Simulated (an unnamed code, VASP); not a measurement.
# ZrO2 in two plane-wave programs, part 2 of 2

One calculation is typed for both programs; each brings its own data sets. How far apart do they land? The structure shown is the end of the unnamed-code relaxation below.

VASP 6.6.1 and the unnamed code.

So far: The structure; the unnamed code: relaxation, PBEsol.

## 3. VASP: single point, PBEsol, pair 1

Level of this step: PBEsol; plane waves and PAW (Zr_sv, O) (VASP).

The same cell, functional, mesh and smearing now go to VASP, with its own data sets.

Lines of VASP's logs that name or quote its potential files are left out.

File INCAR:

```
SYSTEM = ZrO2
PREC = Accurate
ENCUT = 600
EDIFF = 1E-06
NELM = 120
ISMEAR = -1
SIGMA = 0.02
LREAL = .FALSE.
ALGO = Normal
GGA = PS
NBANDS = 60
LASPH = .TRUE.
LORBIT = 11
LWAVE = .FALSE.
LCHARG = .FALSE.
ISIF = 2
GGA_COMPAT = .FALSE.
EFERMI = MIDGAP
KPAR = 2
```

File POSCAR:

```
ZrO2
1.0
    5.2788549713      0.0000000000      0.0000000000
    0.0000000000      5.0744595821      0.0000000000
    0.0000000000      0.0000000000      4.9690998000
Zr O
4 8
Direct
    0.9686996349      0.7327138427      0.7555489957
    0.0313003651      0.2672861573      0.2555489957
    0.4686996349      0.2672861573      0.7555489957
    0.5313003651      0.7327138427      0.2555489957
    0.6291914977      0.9257644700      0.8856934624
    0.3708085023      0.0742355300      0.3856934624
    0.1291914977      0.0742355300      0.8856934624
    0.8708085023      0.9257644700      0.3856934624
    0.7665814907      0.4609641840      0.0027575419
    0.2334185093      0.5390358160      0.5027575419
    0.2665814907      0.5390358160      0.0027575419
    0.7334185093      0.4609641840      0.5027575419
```

File KPOINTS:

```
Automatic mesh
0
Gamma
5 6 6
0 0 0
```

PAW data sets: Zr_sv and O (PBE family, release 64).

Command:

```
mpirun -np 2 vasp_std
```

Numbers of over 12 decimals in the logs are rounded to 6 here.

Log:

```text
[banner, memory and clock lines left out]
running    2 mpi-ranks, on    1 nodes
 distrk:  each k-point on    1 cores,    2 groups
 distr:  one band on    1 cores,    1 groups

 POSCAR found type information on POSCAR ZrO
 POSCAR found :  2 types and      12 ions
|                                                                             |
|               ----> ADVICE to this user running VASP <----                  |
|                                                                             |
|     You enforced a specific xc type in the INCAR file but a different       |
|     [... a line on the potential file left out ...]
|     I HOPE YOU KNOW WHAT YOU ARE DOING!                                     |
|                                                                             |

 LDA part: xc-table for (Slater+PW92), standard interpolation
 POSCAR, INCAR and KPOINTS ok, starting setup
 FFT: planning ... GRIDC
 FFT: planning ... GRID_SOFT
 FFT: planning ... GRID
 WAVECAR not read
 entering main loop
       N       E                     dE             d eps       ncg     rms          rms(c)
DAV:   1     0.101403372432E+04    0.10140E+04   -0.58615E+04  5760   0.183E+03
DAV:   2    -0.519050401251E+02   -0.10659E+04   -0.10241E+04  6828   0.490E+02
DAV:   3    -0.135966002817E+03   -0.84061E+02   -0.83554E+02  7684   0.130E+02
DAV:   4    -0.141730597346E+03   -0.57646E+01   -0.57586E+01  9040   0.272E+01
DAV:   5    -0.141976047192E+03   -0.24545E+00   -0.24542E+00  7432   0.448E+00    0.543E+01
DAV:   6    -0.120093637472E+03    0.21882E+02   -0.11093E+02  7312   0.480E+01    0.234E+01
DAV:   7    -0.120103896876E+03   -0.10259E-01   -0.82943E+00  8008   0.116E+01    0.135E+01
DAV:   8    -0.120026545157E+03    0.77352E-01   -0.87389E-01  6708   0.463E+00    0.121E+00
DAV:   9    -0.120016233553E+03    0.10312E-01   -0.18031E-01  7256   0.164E+00    0.825E-01
DAV:  10    -0.120016090221E+03    0.14333E-03   -0.28028E-02  7084   0.923E-01    0.401E-01
DAV:  11    -0.120016442081E+03   -0.35186E-03   -0.22262E-03  7088   0.247E-01    0.525E-02
DAV:  12    -0.120016450219E+03   -0.81383E-05   -0.53925E-04  6720   0.108E-01    0.855E-02
DAV:  13    -0.120016422235E+03    0.27984E-04   -0.27744E-04  6500   0.816E-02    0.306E-02
DAV:  14    -0.120016418894E+03    0.33405E-05   -0.28487E-05  7204   0.262E-02    0.350E-03
DAV:  15    -0.120016419486E+03   -0.59164E-06   -0.15765E-06  4148   0.677E-03
   1 F= -.12001642E+03 E0= -.12001642E+03  d E =0.000000E+00
```

From OUTCAR (step 3):

```text
ion  position               nearest neighbor table
   1  0.969  0.733  0.756-   7 2.03  10 2.12   9 2.13   5 2.14   8 2.15  11 2.22  12 2.24   4 3.39
                             4 3.39   2 3.44   2 3.44   3 3.54   3 3.54   2 3.69   2 3.69   3 3.78
   2  0.031  0.267  0.256-   8 2.03   9 2.12  10 2.13   6 2.14   7 2.15  12 2.22  11 2.24   3 3.39
                             3 3.39   1 3.44   1 3.44   4 3.54   4 3.54   1 3.69   1 3.69   4 3.78
   3  0.469  0.267  0.756-   5 2.03  12 2.12  11 2.13   7 2.14   6 2.15   9 2.22  10 2.24   2 3.39
                             2 3.39   4 3.44   4 3.44   1 3.54   1 3.54   4 3.69   4 3.69   1 3.78
   4  0.531  0.733  0.256-   6 2.03  11 2.12  12 2.13   8 2.14   5 2.15  10 2.22   9 2.24   1 3.39
                             1 3.39   3 3.44   3 3.44   2 3.54   2 3.54   3 3.69   3 3.69   2 3.78
   5  0.629  0.926  0.886-   3 2.03   1 2.14   4 2.15
   6  0.371  0.074  0.386-   4 2.03   2 2.14   3 2.15
   7  0.129  0.074  0.886-   1 2.03   3 2.14   2 2.15
   8  0.871  0.926  0.386-   2 2.03   4 2.14   1 2.15
   9  0.767  0.461  0.003-   2 2.12   1 2.13   3 2.22   4 2.24
  10  0.233  0.539  0.503-   1 2.12   2 2.13   4 2.22   3 2.24
  11  0.267  0.539  0.003-   4 2.12   3 2.13   1 2.22   2 2.24
  12  0.733  0.461  0.503-   3 2.12   4 2.13   2 2.22   1 2.24

  LATTYP: Found a simple orthorhombic cell.
 ALAT       =     4.9690998000
 B/A-ratio  =     1.0212029918
 C/A-ratio  =     1.0623362749

 Subroutine GETGRP returns: Found  4 space group operations
 (whereof  1 operations were pure point group operations)

The static configuration has the point symmetry C_1 .
 The point group associated with its full space group is C_2v.

 Found     48 irreducible k-points:

   k-points           NKPTS =     48   k-points in BZ     NKDIM =     48   number of bands    NBANDS=     60

   dimension x,y,z NGX =    42 NGY =   42 NGZ =   40
   dimension x,y,z NGXF=    84 NGYF=   84 NGZF=   80

   ENCUT  =  600.0 eV  44.10 Ry    6.64 a.u.  10.54 10.13  9.92*2*pi/ulx,y,z

   NELECT =      96.0000    total number of electrons

 k-points in reciprocal lattice and weights: Automatic mesh
   0.00000000  0.00000000  0.00000000       0.006
   0.20000000  0.00000000  0.00000000       0.011
   0.40000000  0.00000000  0.00000000       0.011
   0.00000000  0.16666667  0.00000000       0.011
   0.20000000  0.16666667  0.00000000       0.022
   0.40000000  0.16666667  0.00000000       0.022
   0.00000000  0.33333333  0.00000000       0.011
   0.20000000  0.33333333  0.00000000       0.022
   0.40000000  0.33333333  0.00000000       0.022
[...]
0.20000000  0.50000000  0.50000000       0.011
   0.40000000  0.50000000  0.50000000       0.011

 average (electrostatic) potential at core
       1 -75.5813       2 -75.5813       3 -75.5813       4 -75.5813       5 -66.7279
       6 -66.7279       7 -66.7279       8 -66.7279       9 -67.1362      10 -67.1362
      11 -67.1362      12 -67.1362

 E-fermi :   8.4097

 k-point     1 :       0.0000    0.0000    0.0000
  band No.  band energies     occupation
    ...
     44       5.6452      2.00000
     45       5.9265      2.00000
     46       6.2161      2.00000
     47       6.3213      2.00000
     48       6.4595      2.00000
     49      10.8692      0.00000
     50      10.9898      0.00000
     51      11.0913      0.00000
     52      11.4641      0.00000
     53      11.5211      0.00000
    ...

 k-point     2 :       0.2000    0.0000    0.0000
  band No.  band energies     occupation
    ...
     44       5.7686      2.00000
     45       5.9827      2.00000
     46       6.0151      2.00000
     47       6.1776      2.00000
     48       6.2750      2.00000
     49      10.9172      0.00000
     50      11.0295      0.00000
     51      11.2077      0.00000
     52      11.4560      0.00000
     53      11.6065      0.00000
    ...

 k-point     3 :       0.4000    0.0000    0.0000
  band No.  band energies     occupation
    ...
     44       5.8153      2.00000
     45       5.8273      2.00000
     46       5.9377      2.00000
     47       6.1115      2.00000
     48       6.1546      2.00000
     49      11.0605      0.00000
     50      11.0977      0.00000
     51      11.4000      0.00000
     52      11.5035      0.00000
     53      11.5117      0.00000
    ...

  Total        0.2197953      0.3297489      5.1516393      0.0000000      0.0000000      0.0000000
  in kB        2.6455854      3.9690506     62.0081515      0.0000000      0.0000000      0.0000000
  external PRESSURE =      22.8742625 kB  Pullay stress =       0.0000000 kB

  energy-cutoff  :      600.00
  volume of cell :      133.11
      direct lattice vectors                 reciprocal lattice vectors
     5.278854971  0.000000000  0.000000000     0.189435021  0.000000000  0.000000000
     0.000000000  5.074459582  0.000000000     0.000000000  0.197065320  0.000000000
     0.000000000  0.000000000  4.969099800     0.000000000  0.000000000  0.201243694

 POSITION                                       TOTAL-FORCE (eV/Angst)
 -----------------------------------------------------------------------------------
      5.11362      3.71813      3.75440         0.003186     -0.014134     -0.001340
      0.16523      1.35633      1.26985        -0.003186      0.014134     -0.001340
      2.47420      1.35633      3.75440         0.003186      0.014134     -0.001340
      2.80466      3.71813      1.26985        -0.003186     -0.014134     -0.001340
      3.32141      4.69775      4.40110         0.006590     -0.018489      0.001992
      1.95744      0.37671      1.91655        -0.006590      0.018489      0.001992
      0.68198      0.37671      4.40110         0.006590      0.018489      0.001992
      4.59687      4.69775      1.91655        -0.006590     -0.018489      0.001992
      4.04667      2.33914      0.01370        -0.013219     -0.007256     -0.000652
      1.23218      2.73532      2.49825         0.013219      0.007256     -0.000652
      1.40725      2.73532      0.01370        -0.013219      0.007256     -0.000652
      3.87161      2.33914      2.49825         0.013219     -0.007256     -0.000652
 -----------------------------------------------------------------------------------
    total drift:                                0.000000      0.000000     -0.000194

  FREE ENERGIE OF THE ION-ELECTRON SYSTEM (eV)
  ---------------------------------------------------
  free  energy   TOTEN  =      -120.0164194860 eV

  energy  without entropy=     -120.0164194860  energy(sigma->0) =     -120.01641949

 total charge
# of ion       s       p       d       tot
------------------------------------------
    1        2.186   6.062   1.423   9.672
    2        2.186   6.062   1.423   9.672
    3        2.186   6.062   1.423   9.672
    4        2.186   6.062   1.423   9.672
    5        1.558   3.513   0.000   5.071
    6        1.558   3.513   0.000   5.071
    7        1.558   3.513   0.000   5.071
    8        1.558   3.513   0.000   5.071
    9        1.555   3.532   0.000   5.087
   10        1.555   3.532   0.000   5.087
   11        1.555   3.532   0.000   5.087
   12        1.555   3.532   0.000   5.087
--------------------------------------------------
tot         21.196  52.432   5.692  79.320

[... 3 further parts left out ...]
```

The run ends at a pressure of 2.29 GPa, with forces up to 0.020 eV/Å.

## 4. Comparison

Known differences besides the potentials themselves: the unnamed code makes its cores anew for this functional, VASP keeps those of its PBE data sets; the unnamed code's pressure holds a Pulay correction, VASP's none. Total energies have different zeros and are not compared.

The two programs side by side:

| quantity | unnamed code | VASP | difference |
| --- | --- | --- | --- |
| pressure (GPa) | 1.98 | 2.29 | -0.31 |
| gap on the k mesh (eV) | 3.913 | 3.900 | +0.012 |

The largest component of a force difference here is 18 meV/Å. A gap on the mesh is an upper bound, since the band edges may lie between its points.

## 5. The unnamed code: relaxation, PBEsol

This run makes the geometry at which the two programs are then compared. The cell compared in this pair holds 136.74 Å³, against 133.11 Å³ for the pair before.

The structure compared here is the end of the unnamed-code relaxation.

File input.yaml:

```yaml
crystal:
  lattice:
    - [5.2172737575, 0.0, 0.0]
    - [0.0, 5.0123443425, 0.0]
    - [0.0, 0.0, 5.2226253]
  atoms:
    - { symbol: Zr, position: [0.9687236, 0.7328301, 0.7526781] }
    - { symbol: Zr, position: [0.0312764, 0.2671699, 0.2526781] }
    - { symbol: Zr, position: [0.4687236, 0.2671699, 0.7526781] }
    - { symbol: Zr, position: [0.5312764, 0.7328301, 0.2526781] }
    - { symbol: O, position: [0.6328833, 0.9300573, 0.8914035] }
    - { symbol: O, position: [0.3671167, 0.0699427, 0.3914035] }
    - { symbol: O, position: [0.1328833, 0.0699427, 0.8914035] }
    - { symbol: O, position: [0.8671167, 0.9300573, 0.3914035] }
    - { symbol: O, position: [0.7681275, 0.4618931, 0.9999184] }
    - { symbol: O, position: [0.2318725, 0.5381069, 0.4999184] }
    - { symbol: O, position: [0.2681275, 0.5381069, 0.9999184] }
    - { symbol: O, position: [0.7318725, 0.4618931, 0.4999184] }
kpoints:
  mp_grid: { grid: [5, 6, 6] }
scf:
  occupations: { method: fermi_dirac, width: 0.02 }
hamiltonian:
  xc: pbesol
  pseudopotentials: { kind: paw, paw: { folder: soft_1 }, xc_functional: pbe }
basis:
  ecutwfc: 600
output:
  forces: true
  stress: true
  write_density: true
  write_potential: true
  elf: true
  volumetric_format: npy
relax:
  f_tol: 0.005
  max_steps: 70
  cell: { stress_tol: 0.02, p_target: 0, fix: [c, alpha, beta, gamma] }
```

Command:

```
dft run input.yaml --threads 4 --pin off --max-ram 10240MiB --backend cpu --events-out ev --progress --plain --runs-dir out
```

Log:

```text
[...]
Crystal: 12 atoms, lattice volume = 136.576 Å³
Basis set: ecut = 600 eV, 4569 PW (Γ), exchange–correlation on 90×90×90 points (8 copies of the dense FFT grid, shifted against one another)
Bands: 60, of which v1, the nominal top of the filled ones, is band 48 counted from 1 (47 counted from 0)
Symmetry: 4 space group operations
[...]
k-points: 48 of 180 (time reversal used)
[...]
- { symbol: O, position: [0.635489, 0.933155, 0.894718] }
    - { symbol: O, position: [0.364511, 0.066845, 0.394718] }
    - { symbol: O, position: [0.135489, 0.066845, 0.894718] }
    - { symbol: O, position: [0.864511, 0.933155, 0.394718] }
    - { symbol: O, position: [0.769428, 0.461999, 0.998431] }
    - { symbol: O, position: [0.230572, 0.538001, 0.498431] }
    - { symbol: O, position: [0.269428, 0.538001, 0.998431] }
    - { symbol: O, position: [0.730572, 0.461999, 0.498431] }
[key lines of the parts left out:]
SCF converged after 6 iterations
Free energy (F): -21022.919147 eV
Fermi energy:    12.809291 eV
P = ⅓ Tr σ = -3.1245 GPa (-31.245 kbar)
```

Together with a second run for the bands (not shown), it took 2.9 min on 4 threads of Arm Neoverse V1, shared host.

## 6. VASP: single point, PBEsol, pair 2

The same cell, functional, mesh and smearing now go to VASP, with its own data sets.

INCAR is that of step 3.

File POSCAR:

```
ZrO2
1.0
    5.2272346965      0.0000000000      0.0000000000
    0.0000000000      5.0086931948      0.0000000000
    0.0000000000      0.0000000000      5.2226253000
Zr O
4 8
Direct
    0.9682838699      0.7326209712      0.7508511893
    0.0317161301      0.2673790288      0.2508511893
    0.4682838699      0.2673790288      0.7508511893
    0.5317161301      0.7326209712      0.2508511893
    0.6354894986      0.9331551777      0.8947180545
    0.3645105014      0.0668448223      0.3947180545
    0.1354894986      0.0668448223      0.8947180545
    0.8645105014      0.9331551777      0.3947180545
    0.7694282488      0.4619985016      0.9984307562
    0.2305717512      0.5380014984      0.4984307562
    0.2694282488      0.5380014984      0.9984307562
    0.7305717512      0.4619985016      0.4984307562
```

KPOINTS is that of step 3.

Command:

```
mpirun -np 2 vasp_std
```

Log:

```text
[banner, memory and clock lines left out]
running    2 mpi-ranks, on    1 nodes
[...]
[... a notice as in an earlier step ...]

 LDA part: xc-table for (Slater+PW92), standard interpolation
 POSCAR, INCAR and KPOINTS ok, starting setup
[...]
entering main loop
       N       E                     dE             d eps       ncg     rms          rms(c)
DAV:   1     0.100780542311E+04    0.10078E+04   -0.58256E+04  5760   0.183E+03
DAV:   2    -0.532965422295E+02   -0.10611E+04   -0.10196E+04  6808   0.487E+02
DAV:   3    -0.136221256688E+03   -0.82925E+02   -0.82427E+02  7692   0.130E+02
DAV:   4    -0.141957288132E+03   -0.57360E+01   -0.57304E+01  9184   0.272E+01
[...]
DAV:  13    -0.119962688905E+03    0.21204E-04   -0.27803E-04  6524   0.810E-02    0.344E-02
DAV:  14    -0.119962683846E+03    0.50588E-05   -0.34095E-05  6876   0.290E-02    0.415E-03
DAV:  15    -0.119962684580E+03   -0.73418E-06   -0.26951E-06  4972   0.799E-03
   1 F= -.11996268E+03 E0= -.11996268E+03  d E =0.000000E+00
```

From OUTCAR (step 6):

```text
  Total        0.1964988      0.3062794     -7.8118422      0.0000000      0.0000000      0.0000000
  in kB        2.3024233      3.5887493    -91.5332209      0.0000000      0.0000000      0.0000000
  external PRESSURE =     -28.5473494 kB  Pullay stress =       0.0000000 kB

 POSITION                                       TOTAL-FORCE (eV/Angst)
 -----------------------------------------------------------------------------------
      5.06145      3.66947      3.92141         0.001733     -0.017444     -0.008346
      0.16579      1.33922      1.31010        -0.001733      0.017444     -0.008346
      2.44783      1.33922      3.92141         0.001733      0.017444     -0.008346
      2.77941      3.66947      1.31010        -0.001733     -0.017444     -0.008346
      3.32185      4.67389      4.67278         0.007514     -0.020832      0.009677
      1.90538      0.33481      2.06146        -0.007514      0.020832      0.009677
      0.70824      0.33481      4.67278         0.007514      0.020832      0.009677
      4.51900      4.67389      2.06146        -0.007514     -0.020832      0.009677
      4.02198      2.31401      5.21443        -0.012850     -0.007639     -0.001330
      1.20525      2.69468      2.60312         0.012850      0.007639     -0.001330
      1.40836      2.69468      5.21443        -0.012850      0.007639     -0.001330
      3.81887      2.31401      2.60312         0.012850     -0.007639     -0.001330
 -----------------------------------------------------------------------------------
    total drift:                                0.000000      0.000000     -0.000092

  FREE ENERGIE OF THE ION-ELECTRON SYSTEM (eV)
  ---------------------------------------------------
  free  energy   TOTEN  =      -119.9626845802 eV

  energy  without entropy=     -119.9626845802  energy(sigma->0) =     -119.96268458

[... 1 part as in an earlier step ...]

[... 2 further parts left out ...]
[key lines of the parts left out:]
E-fermi :   8.1032
```

The run ends at a pressure of -2.85 GPa, with forces up to 0.024 eV/Å.

## 7. Side by side

Both answers:

| quantity | unnamed code | VASP | difference |
| --- | --- | --- | --- |
| pressure (GPa) | -3.12 | -2.85 | -0.27 |
| gap on the k mesh (eV) | 3.734 | 3.722 | +0.012 |

The largest component of a force difference here is 20 meV/Å. A gap on the mesh is an upper bound, since the band edges may lie between its points.

## 8. Results

| Property | Result |
| --- | --- |
| difference in gap on the k mesh (single point, PBEsol, pair 1) | 0.012 eV |
| r.m.s. force difference (single point, PBEsol, pair 1) | 9.7 meV/Å |
| difference in gap on the k mesh (single point, PBEsol, pair 2) | 0.012 eV |
| r.m.s. force difference (single point, PBEsol, pair 2) | 11 meV/Å |

**Reading.** The r.m.s. force difference is 11 meV/Å (single point, PBEsol, pair 2), at about the 12 meV/Å picked in this series as the mark of a large difference. How closely two codes agree says nothing of how well the functional describes the real material.

[Lines on the potential files, build, host, timing and source positions are cut from VASP's logs without a mark.]

[Logs are printed without paths, hosts, clocks, repeated set-up lines and the standing remarks that a program may print on its own settings, such as how far it seeks lower states.]

[Hosts, paths, dates, database ids (printed as entryN), source tags and the programs' standing remarks are cut or masked in the printed files.]

[VASP runs that did not converge can be left out without a line of their own.]
